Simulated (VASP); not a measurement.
# NaPt2I with PBE: from relaxation to properties, part 2 of 5

Wanted: the relaxed cell of NaPt2I and its properties. The cell is invented: other elements were put on sites of a known structure type. It may not be a known or stable phase.

VASP 6.6.1, plane waves and PAW; the level of theory is named at each step.

Still holding for the runs below: The k-mesh is coarse for a metal.

So far. Step 2 (Rough relaxation of the start cell): It ends with a largest force of 0.003 eV/Å and a pressure of -0.11 GPa. The relaxed cell has a = 4.797, c = 5.886 Å (conventional setting).

## (3) Relaxing cell and atoms (PBE)

Level of this step: PBE; plane waves and PAW (Na_pv, Pt, I); invented cell (VASP).

Properties are meant for the cell that this level of theory prefers, so cell and atoms are relaxed first (ISIF = 3) until forces and stress are small; EDIFFG sets the threshold.

INCAR

```
SYSTEM = NaPt2I
PREC = Accurate
ENCUT = 400
EDIFF = 1E-06
NELM = 100
ISMEAR = 0
SIGMA = 0.05
LREAL = .FALSE.
ALGO = Normal
GGA = PE
NBANDS = 23
LORBIT = 11
LWAVE = .FALSE.
LCHARG = .FALSE.
KPAR = 2
IBRION = 2
NSW = 60
ISIF = 3
EDIFFG = -0.01
```

POSCAR

```
NaPt2I
1.0
    4.7971002036      0.0000000000      0.0000000000
   -2.3985501018      4.1544106282      0.0000000000
    0.0000000000      0.0000000000      5.8864052001
Na Pt I
1 2 1
Direct
    0.0000000000      0.0000000000      0.5000000000
    0.3333333300      0.6666666700      0.0251820541
    0.6666666700      0.3333333300      0.9748179459
    0.0000000000      0.0000000000      0.0000000000
```

KPOINTS

```
Automatic mesh
0
Gamma
5 5 4
0 0 0
```

Potentials, in the order of the species: Na_pv, Pt and I (PBE family, release 64).

Started as:

```
> mpirun -np 2 vasp_std
```

What it wrote:

```text
[... set-up lines as in an earlier step ...]
 entering main loop
       N       E                     dE             d eps       ncg     rms          rms(c)
DAV:   1     0.207523025546E+03    0.20752E+03   -0.13274E+04   782   0.111E+03
DAV:   2     0.352671678856E-01   -0.20749E+03   -0.19237E+03   877   0.280E+02
DAV:   3    -0.140854513462E+02   -0.14121E+02   -0.13590E+02   988   0.741E+01
DAV:   4    -0.144117526514E+02   -0.32630E+00   -0.32525E+00   897   0.122E+01
DAV:   5    -0.144217475681E+02   -0.99949E-02   -0.99936E-02  1064   0.216E+00    0.137E+01
DAV:   6    -0.141605168950E+02    0.26123E+00   -0.15996E-01   915   0.248E+00    0.803E+00
DAV:   7    -0.140561250896E+02    0.10439E+00   -0.24160E-01   909   0.323E+00    0.149E+00
DAV:   8    -0.140545450562E+02    0.15800E-02   -0.14369E-02   930   0.700E-01    0.142E+00
DAV:   9    -0.140543720084E+02    0.17305E-03   -0.24100E-03   923   0.306E-01    0.835E-01
DAV:  10    -0.140550007249E+02   -0.62872E-03   -0.62223E-03   796   0.406E-01    0.212E-01
DAV:  11    -0.140552247061E+02   -0.22398E-03   -0.26772E-04   971   0.968E-02    0.130E-01
DAV:  12    -0.140553768478E+02   -0.15214E-03   -0.26879E-04   810   0.818E-02    0.105E-01
DAV:  13    -0.140553771868E+02   -0.33896E-06   -0.55213E-06  1016   0.148E-02
   1 F= -.14055377E+02 E0= -.14053308E+02  d E =-.140554E+02
 curvature:   0.00 expect dE= 0.000E+00 dE for cont linesearch  0.000E+00
 trial: gam= 0.00000 g(F)=  0.947E-06 g(S)=  0.460E-03 ort = 0.000E+00 (trialstep = 0.100E+01)
 search vector abs. value=  0.461E-03
 bond charge predicted
       N       E                     dE             d eps       ncg     rms          rms(c)
DAV:   1    -0.140578891287E+02   -0.25123E-02   -0.76516E-02   810   0.222E+00    0.435E-01
DAV:   2    -0.140558768865E+02    0.20122E-02   -0.61868E-03   852   0.631E-01    0.156E-01
DAV:   3    -0.140555165268E+02    0.36036E-03   -0.37456E-04   922   0.150E-01    0.797E-02
DAV:   4    -0.140553968862E+02    0.11964E-03   -0.20774E-04   971   0.881E-02    0.303E-02
DAV:   5    -0.140553859626E+02    0.10924E-04   -0.17534E-05  1068   0.241E-02    0.308E-02
DAV:   6    -0.140553843411E+02    0.16215E-05   -0.24067E-06   810   0.968E-03    0.679E-03
DAV:   7    -0.140553843636E+02   -0.22445E-07   -0.67056E-07   482   0.609E-03
   2 F= -.14055384E+02 E0= -.14053315E+02  d E =-.717675E-05
 trial-energy change:   -0.000007  1 .order   -0.000010   -0.000461    0.000441
 step:   0.5109(harm=  0.5109)  dis= 0.00008  next Energy=   -14.055495 (dE=-0.118E-03)
 bond charge predicted
       N       E                     dE             d eps       ncg     rms          rms(c)
DAV:   1    -0.140560812250E+02   -0.69688E-03   -0.18182E-02   789   0.108E+00    0.195E-01
DAV:   2    -0.140556070701E+02    0.47415E-03   -0.14501E-03   824   0.305E-01    0.730E-02
DAV:   3    -0.140555254147E+02    0.81655E-04   -0.83391E-05   922   0.711E-02    0.441E-02
DAV:   4    -0.140554979933E+02    0.27421E-04   -0.54080E-05   957   0.450E-02    0.130E-02
DAV:   5    -0.140554967018E+02    0.12915E-05   -0.37817E-06   889   0.112E-02    0.149E-02
DAV:   6    -0.140554965296E+02    0.17224E-06   -0.60827E-07   608   0.500E-03
   3 F= -.14055497E+02 E0= -.14053427E+02  d E =-.119343E-03
 curvature:  -0.26 expect dE=-0.473E-05 dE for cont linesearch -0.135E-06
 trial: gam= 0.00639 g(F)=  0.689E-05 g(S)=  0.116E-04 ort = 0.156E-04 (trialstep = 0.902E+00)
 search vector abs. value=  0.187E-04
 reached required accuracy - stopping structural energy minimisation
```

Run time: 32 s. Hardware: 2 MPI ranks of AMD EPYC 7R43, shared host; peak memory 0.35 GiB.

OUTCAR, selected parts (step 3):

```text
  LATTYP: Found a hexagonal cell.
 ALAT       =     4.7971002036
 C/A-ratio  =     1.2270757229

The static configuration has the point symmetry D_3d.

 Found     17 irreducible k-points:

   k-points           NKPTS =     17   k-points in BZ     NKDIM =     17   number of bands    NBANDS=     23

   dimension x,y,z NGX =    32 NGY =   32 NGZ =   40
   dimension x,y,z NGXF=    64 NGYF=   64 NGZF=   80

   ENCUT  =  400.0 eV  29.40 Ry    5.42 a.u.   7.82  7.82  9.60*2*pi/ulx,y,z

   NELECT =      34.0000    total number of electrons

 E-fermi :   4.4481

 k-point     1 :       0.0000    0.0000    0.0000
  band No.  band energies     occupation
    ...
     12       1.6917      2.00000
     13       1.6917      2.00000
     14       2.9879      2.00000
     15       2.9879      2.00000
     16       3.0811      2.00000
     17       5.9627      0.00000
     18       5.9627      0.00000
     19       6.1556      0.00000
     20       7.4953      0.00000
     21       7.4953      0.00000
    ...

 k-point     2 :       0.2000    0.0000    0.0000
  band No.  band energies     occupation
    ...
     13       2.7740      2.00000
     14       2.9823      2.00000
     15       3.1178      2.00000
     16       3.3092      2.00000
     17       4.0731      2.00000
     18       4.4726      0.48863
     19       6.2920      0.00000
     20       6.9854      0.00000
     21       7.6618      0.00000
     22       9.2489      0.00000
    ...

  Total       -0.0009873     -0.0009873     -0.0310085      0.0000000      0.0000000      0.0000000
  in kB       -0.0134660     -0.0134660     -0.4229106      0.0000000      0.0000000      0.0000000
  external PRESSURE =      -0.1499475 kB  Pullay stress =       0.0000000 kB

  energy-cutoff  :      400.00
  volume of cell :      117.47
      direct lattice vectors                 reciprocal lattice vectors
     4.801078337  0.000000000  0.000000000     0.208286541  0.120254291 -0.000000000
    -2.400539168  4.157855792  0.000000000     0.000000000  0.240508582 -0.000000000
     0.000000000  0.000000000  5.884831810     0.000000000  0.000000000  0.169928391

 POSITION                                       TOTAL-FORCE (eV/Angst)
 -----------------------------------------------------------------------------------
      0.00000      0.00000      2.94242         0.000000     -0.000000      0.000000
     -0.00000      2.77190      0.14811        -0.000000     -0.000000     -0.008453
      2.40054      1.38595      5.73672         0.000000      0.000000      0.008453
      0.00000      0.00000      0.00000         0.000000      0.000000      0.000000
 -----------------------------------------------------------------------------------
    total drift:                               -0.000000      0.000000     -0.000000

  FREE ENERGIE OF THE ION-ELECTRON SYSTEM (eV)
  ---------------------------------------------------
  free  energy   TOTEN  =       -14.0554965296 eV

  energy  without entropy=      -14.0513572901  energy(sigma->0) =      -14.05342691

 total charge
# of ion       s       p       d       tot
------------------------------------------
    1        0.040   5.967   0.000   6.008
    2        0.608   0.331   8.275   9.214
    3        0.608   0.331   8.275   9.214
    4        1.515   2.571   0.163   4.249
--------------------------------------------------
tot          2.772   9.201  16.713  28.685

[... 2 parts as in an earlier step ...]

[... 7 further parts left out ...]
```

Little changed from the start: no atom moved by 0.005 Å and no cell edge by 0.1 %.

This step gave:

- irreducible k-points: 17
- free energy (TOTEN): -14.06 eV
- energy at zero smearing: -14.05 eV
- Fermi energy: 4.448 eV
- pressure: -0.01499 GPa
- SCF cycles over all ionic steps: 26

It ends with a largest force of 0.008 eV/Å and a pressure of -0.01 GPa.

## (4) Single point with fields (PBE)

The relaxed cell gets a fresh self-consistent run, on a basis set for its own volume, to fix the density and to check the remaining stress.

Changes to INCAR since step 3:

```diff
@@ -13,7 +13,5 @@
 LWAVE = .FALSE.
-LCHARG = .FALSE.
-KPAR = 2
-IBRION = 2
-NSW = 60
-ISIF = 3
-EDIFFG = -0.01
+LCHARG = .TRUE.
+ISIF = 2
+LELF = .TRUE.
+LVHAR = .TRUE.
```

POSCAR

```
NaPt2I
1.0
    4.8010783366      0.0000000000      0.0000000000
   -2.4005391683      4.1578557924      0.0000000000
    0.0000000000      0.0000000000      5.8848318102
Na Pt I
1 2 1
Direct
    0.0000000000      0.0000000000      0.5000000000
    0.3333333300      0.6666666700      0.0251689436
    0.6666666700      0.3333333300      0.9748310564
    0.0000000000      0.0000000000      0.0000000000
```

KPOINTS is that of step 3.

Started as:

```
> mpirun -np 2 vasp_std
```

What it wrote:

```text
[banner, memory and clock lines left out]
running    2 mpi-ranks, on    1 nodes
 distrk:  each k-point on    2 cores,    1 groups
 distr:  one band on    1 cores,    2 groups

 POSCAR found type information on POSCAR NaPtI
 POSCAR found :  3 types and       4 ions
 LDA part: xc-table for (Slater+PW92), standard interpolation
|                                                                             |
|           W    W    AA    RRRRR   N    N  II  N    N   GGGG   !!!           |
|           W    W   A  A   R    R  NN   N  II  NN   N  G    G  !!!           |
|           W    W  A    A  R    R  N N  N  II  N N  N  G       !!!           |
|           W WW W  AAAAAA  RRRRR   N  N N  II  N  N N  G  GGG   !            |
|           WW  WW  A    A  R   R   N   NN  II  N   NN  G    G                |
|           W    W  A    A  R    R  N    N  II  N    N   GGGG   !!!           |
|                                                                             |
|     The number of bands has been changed from the values supplied in        |
|     The orbitals not found in the WAVECAR file will be initialized with     |
|     random numbers, which is usually adequate. For correlated               |
|     calculations, however, you should redo the groundstate calculation.     |
|     I found NBANDS = 23. Now, NBANDS = 24.                                  |
|                                                                             |

 POSCAR, INCAR and KPOINTS ok, starting setup
 FFT: planning ... GRIDC
 FFT: planning ... GRID_SOFT
 FFT: planning ... GRID
 WAVECAR not read
 entering main loop
       N       E                     dE             d eps       ncg     rms          rms(c)
DAV:   1     0.200162616473E+03    0.20016E+03   -0.13126E+04   816   0.106E+03
DAV:   2    -0.272913612050E+01   -0.20289E+03   -0.18687E+03   928   0.267E+02
DAV:   3    -0.141803624510E+02   -0.11451E+02   -0.11208E+02  1040   0.667E+01
DAV:   4    -0.144136437859E+02   -0.23328E+00   -0.23314E+00   888   0.104E+01
DAV:   5    -0.144216031951E+02   -0.79594E-02   -0.79591E-02  1112   0.189E+00    0.136E+01
DAV:   6    -0.141604942167E+02    0.26111E+00   -0.14669E-01   960   0.238E+00    0.798E+00
DAV:   7    -0.140564741497E+02    0.10402E+00   -0.23203E-01   920   0.311E+00    0.150E+00
DAV:   8    -0.140548251432E+02    0.16490E-02   -0.14050E-02   984   0.668E-01    0.144E+00
DAV:   9    -0.140546256231E+02    0.19952E-03   -0.21093E-03   904   0.279E-01    0.874E-01
DAV:  10    -0.140552530475E+02   -0.62742E-03   -0.64171E-03   832   0.399E-01    0.209E-01
DAV:  11    -0.140554735069E+02   -0.22046E-03   -0.26660E-04   984   0.929E-02    0.137E-01
DAV:  12    -0.140556326579E+02   -0.15915E-03   -0.27450E-04   816   0.803E-02    0.101E-01
DAV:  13    -0.140556331748E+02   -0.51682E-06   -0.48379E-06  1048   0.132E-02
   1 F= -.14055633E+02 E0= -.14053564E+02  d E =-.413908E-02
```

Wall time 17 s (2 MPI ranks); peak memory 0.27 GiB.

OUTCAR, selected parts (step 4):

```text
  LATTYP: Found a hexagonal cell.
 ALAT       =     4.8010783366
 C/A-ratio  =     1.2257312624

The static configuration has the point symmetry D_3d.

 Found     17 irreducible k-points:

   k-points           NKPTS =     17   k-points in BZ     NKDIM =     17   number of bands    NBANDS=     24

   ENCUT  =  400.0 eV  29.40 Ry    5.42 a.u.   7.83  7.83  9.60*2*pi/ulx,y,z

   NELECT =      34.0000    total number of electrons

 E-fermi :   4.4474

 k-point     1 :       0.0000    0.0000    0.0000
  band No.  band energies     occupation
    ...
     12       1.6910      2.00000
     13       1.6910      2.00000
     14       2.9871      2.00000
     15       2.9871      2.00000
     16       3.0804      2.00000
     17       5.9620      0.00000
     18       5.9620      0.00000
     19       6.1538      0.00000
     20       7.4945      0.00000
     21       7.4945      0.00000
    ...

 k-point     2 :       0.2000   -0.0000    0.0000
  band No.  band energies     occupation
    ...
     13       2.7731      2.00000
     14       2.9815      2.00000
     15       3.1171      2.00000
     16       3.3084      2.00000
     17       4.0724      2.00000
     18       4.4719      0.48881
     19       6.2904      0.00000
     20       6.9849      0.00000
     21       7.6613      0.00000
     22       9.2480      0.00000
    ...

  Total       -0.0084263     -0.0084263     -0.0328173      0.0000000      0.0000000      0.0000000
  in kB       -0.1149228     -0.1149228     -0.4475805      0.0000000      0.0000000      0.0000000
  external PRESSURE =      -0.2258087 kB  Pullay stress =       0.0000000 kB

  energy-cutoff  :      400.00
  volume of cell :      117.47
      direct lattice vectors                 reciprocal lattice vectors
     4.801078337  0.000000000  0.000000000     0.208286541  0.120254291  0.000000000
    -2.400539168  4.157855792  0.000000000     0.000000000  0.240508582  0.000000000
     0.000000000  0.000000000  5.884831810     0.000000000  0.000000000  0.169928391

 POSITION                                       TOTAL-FORCE (eV/Angst)
 -----------------------------------------------------------------------------------
      0.00000      0.00000      2.94242        -0.000000      0.000000      0.000000
     -0.00000      2.77190      0.14811        -0.000000      0.000000     -0.008485
      2.40054      1.38595      5.73672         0.000000      0.000000      0.008485
      0.00000      0.00000      0.00000        -0.000000      0.000000      0.000000
 -----------------------------------------------------------------------------------
    total drift:                               -0.000000      0.000000     -0.000000

  FREE ENERGIE OF THE ION-ELECTRON SYSTEM (eV)
  ---------------------------------------------------
  free  energy   TOTEN  =       -14.0556331748 eV

  energy  without entropy=      -14.0514940950  energy(sigma->0) =      -14.05356363

 total charge
# of ion       s       p       d       tot
------------------------------------------
    1        0.040   5.967   0.000   6.008
    2        0.608   0.331   8.275   9.214
    3        0.608   0.331   8.275   9.214
    4        1.515   2.572   0.163   4.250
--------------------------------------------------
tot          2.772   9.201  16.713  28.685

[... 2 parts as in an earlier step ...]

[... 7 further parts left out ...]
```

This step gave:

- SCF cycles: 13
- bands: 24
- Fermi energy: 4.447 eV
- pressure: -0.02258 GPa

Valence electrons inside each PAW sphere by angular momentum. Sphere charges, by row:

| atom | s (e) | p (e) | d (e) | tot (e) |
| --- | --- | --- | --- | --- |
| Na1 | 0.04 | 5.967 | 0 | 6.008 |
| Pt2 | 0.608 | 0.331 | 8.275 | 9.214 |
| Pt3 | 0.608 | 0.331 | 8.275 | 9.214 |
| I4 | 1.515 | 2.572 | 0.163 | 4.25 |

ELF in the ab plane at fractional z = 0.000, with atoms of Pt and I within 0.2 Å of it. It is the smooth field of the valence electrons, not physical close to the nuclei.

Values, 13 rows by 14 columns, each cell a mean:
```
0.65 0.77 0.75 0.50 0.28 0.28 0.32 0.31 0.26 0.31 0.59 0.78 0.76 0.63
0.79 0.75 0.54 0.32 0.28 0.27 0.27 0.29 0.29 0.36 0.64 0.79 0.79 0.77
0.67 0.48 0.33 0.28 0.15 0.06 0.09 0.23 0.30 0.35 0.58 0.73 0.78 0.76
0.37 0.28 0.28 0.14 0.02 0.00 0.05 0.23 0.28 0.29 0.42 0.53 0.56 0.49
0.27 0.29 0.22 0.04 0.00 0.01 0.14 0.28 0.27 0.26 0.29 0.32 0.31 0.27
0.31 0.32 0.21 0.07 0.05 0.15 0.29 0.32 0.29 0.28 0.28 0.29 0.29 0.28
0.32 0.31 0.28 0.23 0.24 0.29 0.32 0.33 0.30 0.19 0.12 0.17 0.29 0.33
0.27 0.27 0.30 0.30 0.27 0.27 0.29 0.29 0.13 0.02 0.01 0.09 0.28 0.30
0.32 0.38 0.42 0.38 0.31 0.26 0.28 0.18 0.02 0.00 0.02 0.15 0.28 0.26
0.60 0.69 0.69 0.60 0.42 0.29 0.29 0.14 0.02 0.03 0.13 0.27 0.31 0.42
0.79 0.80 0.79 0.73 0.51 0.31 0.30 0.22 0.16 0.20 0.28 0.33 0.51 0.72
0.71 0.72 0.79 0.75 0.49 0.27 0.29 0.32 0.32 0.28 0.30 0.52 0.75 0.78
0.55 0.68 0.79 0.68 0.38 0.26 0.30 0.32 0.29 0.26 0.44 0.71 0.78 0.65
```
Columns run along a (4.8 Å), rows up along b (4.8 Å). Atoms in or near the plane, at fractional coordinates: Pt at (0.33, 0.67), Pt at (0.67, 0.33), I at (0.00, 0.00).

Electrostatic potential energy in the ab plane at fractional z = 0.000, with atoms of Pt and I within 0.2 Å of it. With pseudopotentials it is smooth inside the atoms' cores, unlike the true potential.

Values in eV, 13 rows by 14 columns, each cell a mean:
```
-91 -74 -31  -5  -1  -2  -4  -4  -1  -2  -8 -43 -83 -92
-65 -31  -8  -4 -12 -25 -29 -20  -7  -3 -11 -43 -73 -81
-16  -5  -5 -20 -43 -55 -51 -34 -10  -3  -7 -21 -35 -33
 -2  -3 -18 -46 -63 -66 -57 -32  -7  -1  -3  -6  -7  -5
  0  -7 -33 -58 -67 -64 -46 -17  -2  -1  -2  -4  -3  -1
 -1 -12 -36 -54 -57 -44 -21  -4  -2  -9 -18 -19 -11  -2
 -1  -8 -24 -33 -29 -14  -3  -4 -18 -38 -47 -42 -23  -4
 -1  -2  -7  -8  -4  -1  -3 -19 -46 -62 -63 -51 -24  -3
 -1  -3  -4  -3  -1  -1 -11 -39 -61 -68 -63 -43 -14  -1
-10 -17 -16  -8  -3  -3 -19 -46 -60 -61 -47 -22  -4  -3
-51 -61 -49 -21  -5  -4 -17 -35 -43 -36 -18  -5  -7 -23
-89 -89 -69 -27  -5  -2  -6 -13 -13  -7  -2  -7 -31 -72
-92 -90 -62 -17  -2   0  -1  -1  -1   0  -3 -23 -68 -91
```
Columns run along a (4.8 Å; values clipped at the 3rd and 97th percentile), rows up along b (4.8 Å). Atoms in or near the plane, at fractional coordinates: Pt at (0.33, 0.67), Pt at (0.67, 0.33), I at (0.00, 0.00).

Valence density in the ab plane at fractional z = 0.000, with atoms of Pt and I within 0.2 Å of it. It is the smooth field of the valence electrons, not physical close to the nuclei.

Ten even steps from '0' (-0.4 e/Å³) to '9' (3.4 e/Å³), each cell a mean:
```
12221222212220
22222333222222
22235664222222
12358974212222
12479853212221
22467532223322
22344222345532
12222123588632
12221124798521
22222235775322
22222234543222
11222222222222
01221122212221
```
Columns run along a (4.8 Å), rows up along b (4.8 Å). Atoms in or near the plane, at fractional coordinates: Pt at (0.33, 0.67), Pt at (0.67, 0.33), I at (0.00, 0.00).

In this run the pressure is -0.02 GPa, small enough to go on.

[end of part 2 of 5]

[Lines on the potential files, build, host, timing and source positions are cut from VASP's logs without a mark.]

[Logs are printed without paths, hosts, clocks, repeated set-up lines and the standing remarks that a program may print on its own settings, such as how far it seeks lower states.]

[Hosts, paths, dates, database ids (printed as entryN), source tags and the programs' standing remarks are cut or masked in the printed files.]

[A measured line is paired with the nearest computed mode of its activity, which favours agreement.]

[In band tables of VASP the shares of atoms and orbitals are scaled to a sum of 1 inside the atoms' spheres.]
